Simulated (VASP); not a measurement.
# PbTe: relaxation of the cell

PbTe, Fm-3m (no. 225), 2 atoms in the cell. PBEsol; PAW potentials Pb_d, Te (PBE set).

## Input

INCAR.step1:
```
ALGO = Normal
EDIFF = 1E-8
EDIFFG = -0.005
ENCUT = 430
GGA = PS
IBRION = 2
ISIF = 3
ISMEAR = 0
KPAR = 2
LASPH = True
LCHARG = False
LREAL = False
LWAVE = False
NELM = 120
NSW = 60
PREC = Accurate
SIGMA = 0.02
```

INCAR.step2, as INCAR.step1 but for:
```
- EDIFFG = -0.005
- IBRION = 2
+ EDIFFG = -0.001
+ IBRION = 1
```

KPOINTS:
```
k-points
0
Gamma
  8 8 8
```

POSCAR.step1:
```
TePb
1.0
    0.0000000000      3.2310000000      3.2310000000
    3.2310000000      0.0000000000      3.2310000000
    3.2310000000      3.2310000000      0.0000000000
Pb Te
1 1
Direct
    0.0000000000      0.0000000000      0.0000000000
    0.5000000000      0.5000000000      0.5000000000
```

Commands (each step's output is kept before the next begins):
```
cat potpaw_PBE.64/Pb_d/POTCAR potpaw_PBE.64/Te/POTCAR > POTCAR
cp INCAR.step1 INCAR
cp POSCAR.step1 POSCAR
mpirun -np 2 vasp_std > vasp.out
cp CONTCAR POSCAR
cp INCAR.step2 INCAR
mpirun -np 2 vasp_std > vasp.out
```

## Result

- Volume (A^3): 66.893
- Pressure left (GPa): 0.00
- Ionic steps: 4
- SCF steps in all: 46

Ionic steps:

| Step | Energy (eV) | Volume (A^3/atom) | Pressure (GPa) | SCF steps |
|---|---|---|---|---|
| 1 | -8.25847 | 33.7296 | -0.37 | 15 |
| 2 | -8.25905 | 33.3505 | 0.13 | 8 |
| 3 | -8.25913 | 33.4464 | 0.00 | 8 |
| 4 | -8.25911 | 33.4464 | 0.00 | 15 |

The volume after each pass is 33.4464, 33.4464 A^3/atom.

VASP 6.6.1 took 42 s on 2 cores (Intel Xeon Platinum 8259CL @ 2.50GHz (Skylake/Cascade Lake)), a shared host.
